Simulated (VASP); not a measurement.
# TaGa3 in VASP: work function with PBE

Aim: the work function of TaGa3 with PBE.

All numbers are computed with VASP 6.6.1; they aren't measurements. Logs are shortened: lines on timing, memory, paths and dates and some standing lists are left out, and cuts for length are marked.

## (1) The cell of the first run

The cell holds a slab with vacuum, 12 atoms: a = 3.796 Å, b = 3.796 Å, c = 25.880 Å, α = 90.00°, β = 90.00°, γ = 90.00°.

## (2) Work function, PBE (the (0 0 1) slab of TaGa3, cut from the database cell, not relaxed)

Contents of INCAR:

```
SYSTEM = TaGa3
PREC = Accurate ; ENCUT = 520
EDIFF = 1E-6 ; ISMEAR = 0
SIGMA = 0.05 ; LREAL = .FALSE.
LASPH = .TRUE. ; NELM = 100
ALGO = Normal ; ISIF = 2
LWAVE = .FALSE. ; LCHARG = .TRUE.
LDIPOL = .TRUE. ; IDIPOL = 3
DIPOL = 0.5 0.5 0.500 ; GGA = PE
LELF = .TRUE. ; LVHAR = .TRUE.
LVACPOTAV = .TRUE.
```

Contents of KPOINTS:

```
regular mesh
0
G
  7 7 1
  0 0 0
```

Contents of POSCAR:

```
TaGa3
1.0
    3.7960000000      0.0000000000      0.0000000000
    0.0000000000      3.7960000000      0.0000000000
    0.0000000000      0.0000000000     25.8800000000
Ga Ta
9 3
Direct
    0.5000000000      0.0000000000      0.2897990726
    0.0000000000      0.5000000000      0.2897990726
    0.0000000000      0.0000000000      0.3738794436
    0.0000000000      0.5000000000      0.4579598145
    0.5000000000      0.0000000000      0.4579598145
    0.5000000000      0.5000000000      0.5420401855
    0.5000000000      0.0000000000      0.6261205564
    0.0000000000      0.5000000000      0.6261205564
    0.0000000000      0.0000000000      0.7102009274
    0.5000000000      0.5000000000      0.3738794436
    0.0000000000      0.0000000000      0.5420401855
    0.5000000000      0.5000000000      0.7102009274
```

Potentials or basis: VASP PAW PBE potentials, release 64 (Ga_d, Ta_pv).

On the command line:

```console
cat potpaw_PBE.64/Ga_d/POTCAR potpaw_PBE.64/Ta_pv/POTCAR > POTCAR
mpirun -np 1 vasp_std > vasp.out
```

OUTCAR:

```text
SYSTEM = TaGa3
   PREC = Accurate
   ENCUT = 520
   EDIFF = 1E-6
   ISMEAR = 0
   LREAL = .FALSE.
   LASPH = .TRUE.
   NELM = 100
   ISIF = 2
   GGA = PE

 ion  position               nearest neighbor table
   1  0.500  0.000  0.290-   2 2.68   2 2.68   2 2.68   2 2.68  10 2.89  10 2.89   3 2.89   3 2.89

   2  0.000  0.500  0.290-   1 2.68   1 2.68   1 2.68   1 2.68   3 2.89  10 2.89  10 2.89   3 2.89

   3  0.000  0.000  0.374-  10 2.68  10 2.68  10 2.68  10 2.68   5 2.89   5 2.89   4 2.89   4 2.89
                             1 2.89   2 2.89   2 2.89   1 2.89
   4  0.000  0.500  0.458-   5 2.68   5 2.68   5 2.68   5 2.68   3 2.89  10 2.89  10 2.89   3 2.89
                             6 2.89   6 2.89  11 2.89  11 2.89
   5  0.500  0.000  0.458-   4 2.68   4 2.68   4 2.68   4 2.68  10 2.89   3 2.89  10 2.89   3 2.89
                             6 2.89   6 2.89  11 2.89  11 2.89
   6  0.500  0.500  0.542-  11 2.68  11 2.68  11 2.68  11 2.68   8 2.89   8 2.89   7 2.89   7 2.89
                             4 2.89   5 2.89   5 2.89   4 2.89
   7  0.500  0.000  0.626-   8 2.68   8 2.68   8 2.68   8 2.68   6 2.89  11 2.89  11 2.89   6 2.89
                             9 2.89   9 2.89  12 2.89  12 2.89
   8  0.000  0.500  0.626-   7 2.68   7 2.68   7 2.68   7 2.68  11 2.89   6 2.89  11 2.89   6 2.89
                             9 2.89   9 2.89  12 2.89  12 2.89
   9  0.000  0.000  0.710-  12 2.68  12 2.68  12 2.68  12 2.68   8 2.89   7 2.89   7 2.89   8 2.89

  10  0.500  0.500  0.374-   3 2.68   3 2.68   3 2.68   3 2.68   5 2.89   5 2.89   4 2.89   4 2.89
                             2 2.89   1 2.89   2 2.89   1 2.89
  11  0.000  0.000  0.542-   6 2.68   6 2.68   6 2.68   6 2.68   8 2.89   8 2.89   7 2.89   7 2.89
                             5 2.89   4 2.89   5 2.89   4 2.89
  12  0.500  0.500  0.710-   9 2.68   9 2.68   9 2.68   9 2.68   8 2.89   8 2.89   7 2.89   7 2.89

  LATTYP: Found a simple tetragonal cell.
 ALAT       =     3.7960000000
 C/A-ratio  =     6.8177028451

  Lattice vectors:

 A1 = (   3.7960000000,   0.0000000000,   0.0000000000)
 A2 = (   0.0000000000,   3.7960000000,   0.0000000000)
 A3 = (   0.0000000000,   0.0000000000,  25.8800000000)

Analysis of symmetry for initial positions (statically):
=====================================================================
 Subroutine PRICEL returns:
 Original cell was already a primitive cell.

 Routine SETGRP: Setting up the symmetry group for a
 simple tetragonal supercell.

 Subroutine GETGRP returns: Found  8 space group operations
 (whereof  8 operations were pure point group operations)
 out of a pool of 16 trial point group operations.

The static configuration has the point symmetry C_4v.

Analysis of symmetry for dynamics (positions and initial velocities):
=====================================================================
 Subroutine PRICEL returns:
 Original cell was already a primitive cell.

 Routine SETGRP: Setting up the symmetry group for a
 simple tetragonal supercell.

 Subroutine GETGRP returns: Found  8 space group operations
 (whereof  8 operations were pure point group operations)
 out of a pool of 16 trial point group operations.

The dynamic configuration has the point symmetry C_4v.

 Subroutine INISYM returns: Found  8 space group operations
 (whereof  8 operations are pure point group operations),
 and found     1 'primitive' translations

----------------------------------------------------------------------------------------

                                     Primitive cell

  volume of cell :     372.9209

  direct lattice vectors                    reciprocal lattice vectors
     3.796000000  0.000000000  0.000000000     0.263435195  0.000000000  0.000000000
     0.000000000  3.796000000  0.000000000     0.000000000  0.263435195  0.000000000
     0.000000000  0.000000000 25.880000000     0.000000000  0.000000000  0.038639876

  length of vectors
     3.796000000  3.796000000 25.880000000     0.263435195  0.263435195  0.038639876

  position of ions in fractional coordinates (direct lattice)
     0.500000000  0.000000000  0.289799073
     0.000000000  0.500000000  0.289799073
     0.000000000  0.000000000  0.373879444
     0.000000000  0.500000000  0.457959815
     0.500000000  0.000000000  0.457959815
     0.500000000  0.500000000  0.542040185
     0.500000000  0.000000000  0.626120556
     0.000000000  0.500000000  0.626120556
[... 39 lines left out ...]
     0.000000000  0.000000000  0.000000000

 Subroutine IBZKPT returns following result:
 ===========================================

 Found     10 irreducible k-points:

 Following reciprocal coordinates:
            Coordinates               Weight
  0.000000  0.000000  0.000000      1.000000
  0.142857  0.000000  0.000000      4.000000
  0.285714  0.000000  0.000000      4.000000
  0.428571  0.000000  0.000000      4.000000
  0.142857  0.142857  0.000000      4.000000
  0.285714  0.142857  0.000000      8.000000
  0.428571  0.142857  0.000000      8.000000
  0.285714  0.285714  0.000000      4.000000
  0.428571  0.285714  0.000000      8.000000
  0.428571  0.428571  0.000000      4.000000
   k-points           NKPTS =     10   k-points in BZ     NKDIM =     10   number of bands    NBANDS=     90
   number of dos      NEDOS =    301   number of ions     NIONS =     12
   total plane-waves  NPLWV = 150528
   dimension x,y,z NGX =    28 NGY =   28 NGZ =  192
   dimension x,y,z NGXF=    56 NGYF=   56 NGZF=  384
   ions per type =               9   3
   NGX,Y,Z   is equivalent  to a cutoff of  12.26, 12.26, 12.33 a.u.
   NGXF,Y,Z  is equivalent  to a cutoff of  24.53, 24.53, 24.67 a.u.
 SYSTEM =  TaGa3
   PREC   = accura    normal or accurate (medium, high low for compatibility)
   ISTART =      0    job   : 0-new  1-cont  2-samecut
   ICHARG =      2    charge: 1-file 2-atom 10-const
   ISPIN  =      1    spin polarized calculation?
   LNONCOLLINEAR =      F non collinear calculations
   LSORBIT =      F    spin-orbit coupling
   LASPH  =      T    aspherical Exc in radial PAW
   ENCUT  =  520.0 eV  38.22 Ry    6.18 a.u.   7.06  7.06 48.12*2*pi/ulx,y,z
   NELM   =    100;   NELMIN=  2; NELMDL= -5     # of ELM steps
   EDIFF  = 0.1E-05   stopping-criterion for ELM
   LREAL  =      F    real-space projection
   EDIFFG = 0.1E-04   stopping-criterion for IOM
   NSW    =      0    number of steps for IOM
   IBRION =     -1    ionic relax: 0-MD 1-quasi-New 2-CG
   NFREE  =      0    steps in history (QN), initial steepest desc. (CG)
   ISIF   =      2    stress and relaxation
   ISYM   =      2    0-nonsym 1-usesym 2-fastsym
   POTIM  = 0.5000    time-step for ionic-motion
   TEBEG  =    0.0;   TEEND  =   0.0 temperature during run
   PSTRESS=    0.0 pullay stress
   NELECT =     150.0000    total number of electrons
   NUPDOWN=      -1.0000    fix difference up-down
   EMIN   =  10.00;   EMAX   =-10.00  energy-range for DOS
   EFERMI =   0.00;   METHOD = LEGACY
   ISMEAR =     0;   SIGMA  =   0.05  broadening in eV -4-tet -1-fermi 0-gaus
   EFERMI_NEDOS =   21; number of points for ismear=-14 and -15
   IALGO  =     38    algorithm
   IMIX   =      4    mixing-type and parameters
     AMIX     =   0.40;   BMIX     =  1.00
     AMIX_MAG =   1.60;   BMIX_MAG =  1.00
  volume/ion in A,a.u.               =      31.08       209.72
  Fermi-wavevector in a.u.,A,eV,Ry     =   1.208462  2.283662 19.869684  1.460381
  Thomas-Fermi vector in A             =   2.344069
   LORBIT       =      0    0 simple, 1 ext, 2 COOP (PROOUT), +10 PAW based schemes
   GGA     = PE    functional components
   LHFCALC =     F    Hartree Fock is set to
   AEXX    =    0.0000 exact exchange contribution
   IVDW    =     0    specifies the selected vdW correction
   LEPSILON=     F    determine dielectric tensor
   LRPA    =     F    only Hartree local field effects (RPA)
 non-spin polarized calculation
 Gauss-broadening in eV      SIGMA  =   0.05
  energy-cutoff  :      520.00
  volume of cell :      372.92
 maximum number of plane-waves:     10093
   NGX = 15   NGY = 15   NGZ = 97

 dipolmoment           0.000000      0.000000      0.002497 electrons x Angstroem

 number of electron     150.0000145 magnetization

 dipolmoment           0.000000      0.000000     -0.001510 electrons x Angstroem

 Free energy of the ion-electron system (eV)
  ---------------------------------------------------
  ext. energy  EPLUGINS =         0.00000000
  ---------------------------------------------------
  free energy    TOTEN  =       -60.79789863 eV

  energy without entropy =      -60.78472137  energy(sigma->0) =      -60.79131000

 E-fermi :   1.5183     XC(G=0):  -6.9846

 val. band max:        1.5178549763   @ k =   0.2857   0.1429   0.0000
 cond. band min:       1.5226126189   @ k =   0.2857   0.2857   0.0000
 fundamental gap:      0.0047576426
 Fermi energy:         1.5183499401

 k-point     1 :       0.0000    0.0000    0.0000
  band No.  band energies     occupation
      1     -33.1965      2.00000
      2     -33.1671      2.00000
      3     -33.1671      2.00000
      4     -33.0905      2.00000
      5     -33.0905      2.00000
      6     -33.0569      2.00000
[... 889 lines left out ...]
     86       4.4156      0.00000
     87       4.5194      0.00000
 [bands above 87 left out]

------------------------ aborting loop because EDIFF is reached ----------------------------------------

  FORCE on cell =-STRESS in cart. coord.  units (eV):
  Direction    XX          YY          ZZ          XY          YZ          ZX
  --------------------------------------------------------------------------------------
  -------------------------------------------------------------------------------------
  Total        0.3090739      0.3090739      4.3997762      0.0000000      0.0000000      0.0000000
  in kB        1.3278720      1.3278720     18.9027284      0.0000000      0.0000000      0.0000000
  external PRESSURE =       7.1861575 kB  Pullay stress =       0.0000000 kB

 VOLUME and BASIS-vectors are now :
 -----------------------------------------------------------------------------
  energy-cutoff  :      520.00
  volume of cell :      372.92
      direct lattice vectors                 reciprocal lattice vectors
     3.796000000  0.000000000  0.000000000     0.263435195  0.000000000  0.000000000
     0.000000000  3.796000000  0.000000000     0.000000000  0.263435195  0.000000000
     0.000000000  0.000000000 25.880000000     0.000000000  0.000000000  0.038639876

 POSITION                                       TOTAL-FORCE (eV/Angst)
 -----------------------------------------------------------------------------------
      1.89800      0.00000      7.50000        -0.000000      0.000000     -0.280626
      0.00000      1.89800      7.50000        -0.000000      0.000000     -0.280626
      0.00000      0.00000      9.67600        -0.000000      0.000000     -0.316404
      0.00000      1.89800     11.85200         0.000000      0.000000      0.058555
      1.89800      0.00000     11.85200        -0.000000      0.000000      0.058555
      1.89800      1.89800     14.02800        -0.000000     -0.000000      0.084671
      1.89800      0.00000     16.20400        -0.000000      0.000000      0.232825
      0.00000      1.89800     16.20400        -0.000000     -0.000000      0.232825
      0.00000      0.00000     18.38000        -0.000000      0.000000      1.789968
      1.89800      1.89800      9.67600        -0.000000     -0.000000      0.398523
      0.00000      0.00000     14.02800        -0.000000      0.000000     -0.273074
      1.89800      1.89800     18.38000         0.000000      0.000000     -1.705190
 -----------------------------------------------------------------------------------
    total drift:                                0.000000      0.000000      0.000594

  FREE ENERGIE OF THE ION-ELECTRON SYSTEM (eV)
  ---------------------------------------------------
  free  energy   TOTEN  =       -60.7978986254 eV

  energy  without entropy=      -60.7847213705  energy(sigma->0) =      -60.79131000

 vacuum level on the upper side and lower side of the slab         5.963         5.982
```

It took 8.7 min on 1 thread of Intel Xeon Platinum 8488C (Sapphire Rapids), shared host; peak memory 0.52 GiB.

What came out:

| Quantity | Value |
| --- | --- |
| Free energy | -60.7979 eV |
| Largest force | 1.790 eV/Å |
| Band gap on the k mesh | none (metal or under the smearing width) |
| Work function of the upper face | 4.44 eV |
| Work function of the lower face | 4.46 eV |

Forces in eV/Å, atoms in the order of the input:
```
Ga   0.000  0.000 -0.281
Ga   0.000  0.000 -0.281
Ga   0.000  0.000 -0.316
Ga   0.000  0.000  0.059
Ga   0.000  0.000  0.059
Ga   0.000  0.000  0.085
Ga   0.000  0.000  0.233
Ga   0.000  0.000  0.233
Ga   0.000  0.000  1.790
Ta   0.000  0.000  0.399
Ta   0.000  0.000 -0.273
Ta   0.000  0.000 -1.705
```

Levels at points of the mesh, in eV from the Fermi level:
| k point | band 73 | band 74 | band 75 | band 76 | band 77 | band 78 |
| --- | --- | --- | --- | --- | --- | --- |
| (0.00, 0.00, 0.00) | -0.28 | 0.35 | 0.81 | 0.81 | 0.85 | 0.89 |

The run has no spin-orbit coupling, so splittings on Ta are missing.
